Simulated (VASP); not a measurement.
# PbS in VASP: single point with LDA

Aim: the single point of PbS with LDA.

Everything below comes from runs of VASP 6.6.1. Logs are shortened: lines on timing, memory, paths and dates and some standing lists are left out, and cuts for length are marked.

## Step 1: The slab as given

The cell holds a slab with vacuum, 4 atoms: a = 4.121 Å, b = 4.121 Å, c = 22.300 Å, α = 93.73°, β = 93.73°, γ = 90.00°.

## Step 2: Single point, LDA

Input file INCAR:

```
SYSTEM = PbS
ALGO = Normal
EDIFF = 1E-7
ENCUT = 520
ISIF = 2
ISMEAR = 0
LASPH = .TRUE.
LCHARG = .FALSE.
LREAL = .FALSE.
LWAVE = .FALSE.
NBANDS = 28
NELM = 100
PREC = Accurate
SIGMA = 0.01
```

Input file KPOINTS:

```
k-points
0
G
  6 6 2
  0 0 0
```

Input file POSCAR:

```
PbS
1.0
    2.9140175656     -2.9140157912      0.0000361750
    2.9140175656      2.9140157912      0.0000361750
   -2.0496514409      0.0000000000     22.2051774255
Pb S
2 2
Direct
    0.7378294843      0.7176307183      0.9366921263
    0.2823692817      0.2621705157      0.0633078737
    0.2405811093      0.2201798752      0.9442162218
    0.7798201248      0.7594188907      0.0557837782
```

Potentials or basis: VASP PAW LDA potentials, release 64 (Pb_d, S).

Run with:

```bash
$ cat potpaw_LDA.64/Pb_d/POTCAR potpaw_LDA.64/S/POTCAR > POTCAR
$ mpirun -np 1 vasp_std > vasp.out
```

OUTCAR:

```text
SYSTEM = PbS
   EDIFF = 1E-7
   ENCUT = 520
   ISIF = 2
   ISMEAR = 0
   LASPH = .TRUE.
   LREAL = .FALSE.
   NELM = 100
   PREC = Accurate

 ion  position               nearest neighbor table
   1  0.738  0.718  0.937-   4 2.64   3 2.92   3 2.92   3 2.92   3 2.92   2 4.05   2 4.05   2 4.05
                             2 4.05
   2  0.282  0.262  0.063-   3 2.64   4 2.92   4 2.92   4 2.92   4 2.92   1 4.05   1 4.05   1 4.05
                             1 4.05
   3  0.241  0.220  0.944-   2 2.64   1 2.92   1 2.92   1 2.92   1 2.92
   4  0.780  0.759  0.056-   1 2.64   2 2.92   2 2.92   2 2.92   2 2.92

  LATTYP: Found a base centered monoclinic cell.
 ALAT       =     5.8280351316
 B/A-ratio  =     0.9999993910
 C/A-ratio  =     3.8262592683
 COS(beta)  =    -0.0919020172

  Lattice vectors:

 A1 = (   2.9140175656,  -2.9140157912,   0.0000361750)
 A2 = (   2.9140175656,   2.9140157912,   0.0000361750)
 A3 = (  -2.0496514409,   0.0000000000,  22.2051774255)

Analysis of symmetry for initial positions (statically):
=====================================================================
 Subroutine PRICEL returns:
 Original cell was already a primitive cell.

 Routine SETGRP: Setting up the symmetry group for a
 base centered monoclinic supercell.

 Subroutine GETGRP returns: Found  2 space group operations
 (whereof  2 operations were pure point group operations)
 out of a pool of  4 trial point group operations.

The static configuration has the point symmetry C_2 .

Analysis of symmetry for dynamics (positions and initial velocities):
=====================================================================
 Subroutine PRICEL returns:
 Original cell was already a primitive cell.

 Routine SETGRP: Setting up the symmetry group for a
 base centered monoclinic supercell.

 Subroutine GETGRP returns: Found  2 space group operations
 (whereof  2 operations were pure point group operations)
 out of a pool of  4 trial point group operations.

The dynamic configuration has the point symmetry C_2 .

 Subroutine INISYM returns: Found  2 space group operations
 (whereof  2 operations are pure point group operations),
 and found     1 'primitive' translations

----------------------------------------------------------------------------------------

                                     Primitive cell

  volume of cell :     377.1107

  direct lattice vectors                    reciprocal lattice vectors
     2.914017566 -2.914015791  0.000036175     0.171584219 -0.171584520  0.015838101
     2.914017566  2.914015791  0.000036175     0.171584219  0.171584520  0.015838101
    -2.049651441  0.000000000 22.205177426    -0.000000559  0.000000000  0.045034491

  length of vectors
     4.121041908  4.121041908 22.299573438     0.243173265  0.243173265  0.045034491

  position of ions in fractional coordinates (direct lattice)
     0.737829484  0.717630718  0.936692126
     0.282369282  0.262170516  0.063307874
     0.240581109  0.220179875  0.944216222
     0.779820125  0.759418891  0.055783778

  ion indices of the primitive-cell ions
   primitive index   ion index
                 1           1
                 2           2
                 3           3
                 4           4

----------------------------------------------------------------------------------------

 KPOINTS: k-points

Automatic generation of k-mesh.
 Grid dimensions read from file:
 generate k-points for:    6    6    2

 Generating k-lattice:

  Cartesian coordinates                     Fractional coordinates (reciprocal lattice)
     0.028597370 -0.028597420  0.002639683     0.166666667 -0.000000000  0.000000000
     0.028597370  0.028597420  0.002639683    -0.000000000  0.166666667  0.000000000
    -0.000000280  0.000000000  0.022517245     0.000000000  0.000000000  0.500000000

  Length of vectors
     0.040528878  0.040528878  0.022517245

  Shift w.r.t. Gamma in fractional coordinates (k-lattice)
     0.000000000  0.000000000  0.000000000

 Subroutine IBZKPT returns following result:
 ===========================================

 Found     26 irreducible k-points:

 Following reciprocal coordinates:
            Coordinates               Weight
  0.000000  0.000000  0.000000      1.000000
  0.166667  0.000000 -0.000000      4.000000
  0.333333 -0.000000 -0.000000      4.000000
  0.500000 -0.000000  0.000000      2.000000
  0.166667  0.166667 -0.000000      2.000000
  0.333333  0.166667  0.000000      4.000000
[... 16 lines left out ...]
  0.333333  0.333333  0.500000      2.000000
  0.500000  0.333333  0.500000      4.000000
 [... further k-points ...]
   k-points           NKPTS =     26   k-points in BZ     NKDIM =     26   number of bands    NBANDS=     28
   number of dos      NEDOS =    301   number of ions     NIONS =      4
   total plane-waves  NPLWV = 172032
   dimension x,y,z NGX =    32 NGY =   32 NGZ =  168
   dimension x,y,z NGXF=    64 NGYF=   64 NGZF=  336
   ions per type =               2   2
   NGX,Y,Z   is equivalent  to a cutoff of  12.91, 12.91, 12.52 a.u.
   NGXF,Y,Z  is equivalent  to a cutoff of  25.82, 25.82, 25.05 a.u.
 SYSTEM =  PbS
   PREC   = accura    normal or accurate (medium, high low for compatibility)
   ISTART =      0    job   : 0-new  1-cont  2-samecut
   ICHARG =      2    charge: 1-file 2-atom 10-const
   ISPIN  =      1    spin polarized calculation?
   LNONCOLLINEAR =      F non collinear calculations
   LSORBIT =      F    spin-orbit coupling
   LASPH  =      T    aspherical Exc in radial PAW
   ENCUT  =  520.0 eV  38.22 Ry    6.18 a.u.   7.66  7.66 41.46*2*pi/ulx,y,z
   NELM   =    100;   NELMIN=  2; NELMDL= -5     # of ELM steps
   EDIFF  = 0.1E-06   stopping-criterion for ELM
   LREAL  =      F    real-space projection
   EDIFFG = 0.1E-05   stopping-criterion for IOM
   NSW    =      0    number of steps for IOM
   IBRION =     -1    ionic relax: 0-MD 1-quasi-New 2-CG
   NFREE  =      0    steps in history (QN), initial steepest desc. (CG)
   ISIF   =      2    stress and relaxation
   ISYM   =      2    0-nonsym 1-usesym 2-fastsym
   POTIM  = 0.5000    time-step for ionic-motion
   TEBEG  =    0.0;   TEEND  =   0.0 temperature during run
   PSTRESS=    0.0 pullay stress
   NELECT =      40.0000    total number of electrons
   NUPDOWN=      -1.0000    fix difference up-down
   EMIN   =  10.00;   EMAX   =-10.00  energy-range for DOS
   EFERMI =   0.00;   METHOD = LEGACY
   ISMEAR =     0;   SIGMA  =   0.01  broadening in eV -4-tet -1-fermi 0-gaus
   EFERMI_NEDOS =   21; number of points for ismear=-14 and -15
   IALGO  =     38    algorithm
   IMIX   =      4    mixing-type and parameters
     AMIX     =   0.40;   BMIX     =  1.00
     AMIX_MAG =   1.60;   BMIX_MAG =  1.00
  volume/ion in A,a.u.               =      94.28       636.22
  Fermi-wavevector in a.u.,A,eV,Ry     =   0.774947  1.464437  8.170877  0.600543
  Thomas-Fermi vector in A             =   1.877111
   LORBIT       =      0    0 simple, 1 ext, 2 COOP (PROOUT), +10 PAW based schemes
   GGA     = CA    functional components
   LHFCALC =     F    Hartree Fock is set to
   AEXX    =    0.0000 exact exchange contribution
   IVDW    =     0    specifies the selected vdW correction
   LEPSILON=     F    determine dielectric tensor
   LRPA    =     F    only Hartree local field effects (RPA)
 non-spin polarized calculation
 Gauss-broadening in eV      SIGMA  =   0.01
  energy-cutoff  :      520.00
  volume of cell :      377.11
 maximum number of plane-waves:     10196
 NGX is ok and might be reduce to    32
   NGX = 15   NGY = 15   NGZ = 83

 number of electron      39.9999998 magnetization

 Free energy of the ion-electron system (eV)
  ---------------------------------------------------
  ext. energy  EPLUGINS =         0.00000000
  ---------------------------------------------------
  free energy    TOTEN  =       -19.47299408 eV

  energy without entropy =      -19.47299408  energy(sigma->0) =      -19.47299408

 E-fermi :  -2.0007     XC(G=0):  -3.2022

 val. band max:       -2.1063758756   @ k =   0.3333  -0.0000  -0.0000
 cond. band min:      -0.2364688669   @ k =  -0.0000  -0.0000   0.5000
 fundamental gap:      1.8699070086
 Fermi energy:        -2.0007098601

 k-point     1 :       0.0000    0.0000    0.0000
  band No.  band energies     occupation
      1     -18.3352      2.00000
      2     -18.1765      2.00000
      3     -18.1715      2.00000
      4     -18.1545      2.00000
      5     -18.1351      2.00000
      6     -18.1311      2.00000
[... 20 lines left out ...]
     27       3.4632      0.00000
     28       3.7509      0.00000

 k-point     2 :       0.1667    0.0000   -0.0000
  band No.  band energies     occupation
      1     -18.3139      2.00000
      2     -18.1731      2.00000
      3     -18.1656      2.00000
      4     -18.1451      2.00000
      5     -18.1439      2.00000
      6     -18.1393      2.00000
[... 20 lines left out ...]
     27       3.1756      0.00000
     28       3.6308      0.00000

 k-point     3 :       0.3333   -0.0000   -0.0000
  band No.  band energies     occupation
      1     -18.2660      2.00000
      2     -18.1876      2.00000
      3     -18.1634      2.00000
      4     -18.1588      2.00000
      5     -18.1482      2.00000
      6     -18.1292      2.00000
[... 20 lines left out ...]
     27       3.4177      0.00000
     28       3.7193      0.00000

 k-point     4 :       0.5000   -0.0000    0.0000
  band No.  band energies     occupation
      1     -18.2194      2.00000
      2     -18.2194      2.00000
      3     -18.1704      2.00000
      4     -18.1704      2.00000
      5     -18.1377      2.00000
      6     -18.1377      2.00000
[... 578 lines left out ...]
     27       3.1473      0.00000
     28       3.4478      0.00000

 k-point    23 :       0.3333    0.3333    0.5000
  band No.  band energies     occupation
      1     -18.2928      2.00000
      2     -18.2639      2.00000
      3     -18.1567      2.00000
      4     -18.1531      2.00000
      5     -18.1489      2.00000
      6     -18.1259      2.00000
[... 20 lines left out ...]
     27       4.1520      0.00000
     28       4.1948      0.00000

 k-point    24 :       0.5000    0.3333    0.5000
  band No.  band energies     occupation
      1     -18.2981      2.00000
      2     -18.2981      2.00000
      3     -18.1575      2.00000
      4     -18.1575      2.00000
      5     -18.1373      2.00000
      6     -18.1373      2.00000
[... 20 lines left out ...]
     27       4.1202      0.00000
     28       4.1203      0.00000

 [... further k-points ...]
[... 5 lines left out ...]
  --------------------------------------------------------------------------------------
  -------------------------------------------------------------------------------------
  Total        0.0409352      0.0411355      0.0036372      0.0000000      0.0000000     -0.0002197
  in kB        0.1739156      0.1747668      0.0154527      0.0000000      0.0000000     -0.0009334
  external PRESSURE =       0.1213784 kB  Pullay stress =       0.0000000 kB

 VOLUME and BASIS-vectors are now :
 -----------------------------------------------------------------------------
  energy-cutoff  :      520.00
  volume of cell :      377.11
      direct lattice vectors                 reciprocal lattice vectors
     2.914017566 -2.914015791  0.000036175     0.171584219 -0.171584520  0.015838101
     2.914017566  2.914015791  0.000036175     0.171584219  0.171584520  0.015838101
    -2.049651441  0.000000000 22.205177426    -0.000000559  0.000000000  0.045034491

 POSITION                                       TOTAL-FORCE (eV/Angst)
 -----------------------------------------------------------------------------------
      2.32134     -0.05886     20.79947        -0.000084     -0.000365     -0.013031
      1.45704     -0.05886      1.40578         0.000084     -0.000365      0.013031
     -0.59265     -0.05945     20.96651         0.000070      0.000365     -0.004265
      4.37103     -0.05945      1.23874        -0.000070      0.000365      0.004265
 -----------------------------------------------------------------------------------
    total drift:                                0.000000     -0.000459     -0.000000

  FREE ENERGIE OF THE ION-ELECTRON SYSTEM (eV)
  ---------------------------------------------------
  free  energy   TOTEN  =       -19.4729940755 eV

  energy  without entropy=      -19.4729940755  energy(sigma->0) =      -19.47299408
```

Run time: 3.8 min. Hardware: 1 thread of Intel Xeon 6975P-C (Granite Rapids), shared host; peak memory 0.47 GiB.

What came out:

```yaml
Free_energy: -19.4730 eV
Largest_force: 0.013 eV/Å
Band_gap_on_the_k_mesh: 1.87 eV, indirect (least direct gap 2.05 eV)
```

Forces in eV/Å, atoms in the order of the input:
```
Pb   0.000  0.000 -0.013
Pb   0.000  0.000  0.013
S    0.000  0.000 -0.004
S    0.000  0.000  0.004
```

Caveat: spin-orbit coupling is left out, which as a rule narrows the gap of such compounds by several tenths of an eV.
